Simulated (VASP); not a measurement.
# MnO, surface energy: which settings are enough?

MnO, slab, 12 atoms in the cell. PBE; PAW potentials Mn_pv, O (PBE set). VASP 6.6.1.

Wanted: surface energy within 0.02 J/m²; top spacing change within 0.8 % of the bulk spacing; face levels within 0.05 eV.

Crystal: MnO, Fm-3m; Vacuum (Å): 12; k-point spacing in the plane (1/Å): 0.25; Face: (1 1 0).

Face levels: vacuum level at each face, counted from the Fermi level.

## Free planes on each face

| Free planes on each face | Surface energy (J/m²) | Top spacing change (% of the bulk spacing) | Face levels, largest deviation (eV) | Time (s) |
|---|---|---|---|---|
| 1 | 1.137 | -11.07 | 0.017 | 1207 |
| 2 | 1.127 | -11.29 | 0.015 | 1721 |
| all (reference) | 1.121 | -11.69 | 0.000 | 1837 |

Chosen: 2, the loosest value from which every tighter one stays within half of the tolerance.

## The input

INCAR.step1:
```
SYSTEM = MnO
PREC = Accurate
ENCUT = 525
EDIFF = 1E-6
ISMEAR = 1
SIGMA = 0.1
LREAL = .False.
LASPH = .True.
ALGO = Normal
NELM = 120
LWAVE = .False.
LCHARG = .False.
GGA = PE
KPAR = 8
ISPIN = 2
MAGMOM = 4 0
LMAXMIX = 4
LORBIT = 11
```

INCAR.step2, as INCAR.step1 but for:
```
- MAGMOM = 4 0
+ MAGMOM = 4 4 4 4 4 4 0 0 0 0 0 0
```

INCAR.step3, as INCAR.step2 but for:
```
+ LVHAR = .True.
+ LVACPOTAV = .True.
+ LDIPOL = .True.
+ IDIPOL = 3
+ DIPOL = 0.5 0.5 0.5
+ IBRION = 2
+ NSW = 80
+ EDIFFG = -0.02
+ ISIF = 2
```

KPOINTS.step1:
```
Automatic mesh
0
Gamma
  9 6 34
  0 0 0
```

KPOINTS.step2:
```
Automatic mesh
0
Gamma
  9 6 1
  0 0 0
```

POSCAR.step1:
```
MnO
1.0
    3.1413352197      0.0000000000      0.0000000000
    0.0000000000      4.4425188716      0.0000000000
    1.5706676099      2.2212594358      1.5706676099
Mn O
1 1
Direct
    0.0000000000      0.0000000000      0.0000000000
    0.0000000000      0.5000000000      0.0000000000
```

POSCAR.step2:
```
MnO
1.0
    3.1413352197      0.0000000000      0.0000000000
    0.0000000000      4.4425188716      0.0000000000
    0.0000000000      0.0000000000     19.8533380480
Mn O
6 6
Direct
    0.2500000000      0.2500000000      0.3022161807
    0.7500000000      0.7500000000      0.3813297084
    0.2500000000      0.2500000000      0.4604432361
    0.7500000000      0.7500000000      0.5395567639
    0.2500000000      0.2500000000      0.6186702916
    0.7500000000      0.7500000000      0.6977838193
    0.2500000000      0.7500000000      0.3022161807
    0.7500000000      0.2500000000      0.3813297084
    0.2500000000      0.7500000000      0.4604432361
    0.7500000000      0.2500000000      0.5395567639
    0.2500000000      0.7500000000      0.6186702916
    0.7500000000      0.2500000000      0.6977838193
```

POSCAR.step3:
```
MnO
1.0
    3.1413352197      0.0000000000      0.0000000000
    0.0000000000      4.4425188716      0.0000000000
    0.0000000000      0.0000000000     19.8533380480
Mn O
6 6
Selective dynamics
Direct
    0.2500000000      0.2500000000      0.3022161807  T T T
    0.7500000000      0.7500000000      0.3813297084  T T T
    0.2500000000      0.2500000000      0.4604432361  F F F
    0.7500000000      0.7500000000      0.5395567639  F F F
    0.2500000000      0.2500000000      0.6186702916  T T T
    0.7500000000      0.7500000000      0.6977838193  T T T
    0.2500000000      0.7500000000      0.3022161807  T T T
    0.7500000000      0.2500000000      0.3813297084  T T T
    0.2500000000      0.7500000000      0.4604432361  F F F
    0.7500000000      0.2500000000      0.5395567639  F F F
    0.2500000000      0.7500000000      0.6186702916  T T T
    0.7500000000      0.2500000000      0.6977838193  T T T
```

Commands (each step's output is kept before the next begins):
```
cat potpaw_PBE.64/Mn_pv/POTCAR potpaw_PBE.64/O/POTCAR > POTCAR
cp INCAR.step1 INCAR
cp KPOINTS.step1 KPOINTS
cp POSCAR.step1 POSCAR
mpirun -np 8 vasp_std > vasp.out
rm WAVECAR CHG
cp INCAR.step2 INCAR
cp KPOINTS.step2 KPOINTS
cp POSCAR.step2 POSCAR
mpirun -np 8 vasp_std > vasp.out
rm WAVECAR CHG
cp INCAR.step3 INCAR
cp POSCAR.step3 POSCAR
mpirun -np 8 vasp_std > vasp.out
```

Limits: The moments start parallel, and no other order was tried.

The chosen input took VASP 6.6.1 1721 s on 8 cores (Intel Xeon 6975P-C (Granite Rapids)), a shared host.

## An input that fails: ionic steps asked for in every step of the chain, without IBRION and POTIM

VASP's message: Fatal error! IBRION=0, but no entry for POTIM on file INCAR. MUST be specified!.

k-point spacing in the plane (1/Å): 0.25 becomes 0.9.

Changes against the starting input:
```
- ISMEAR = 1
+ ISMEAR = -5
+ NSW = 30
```
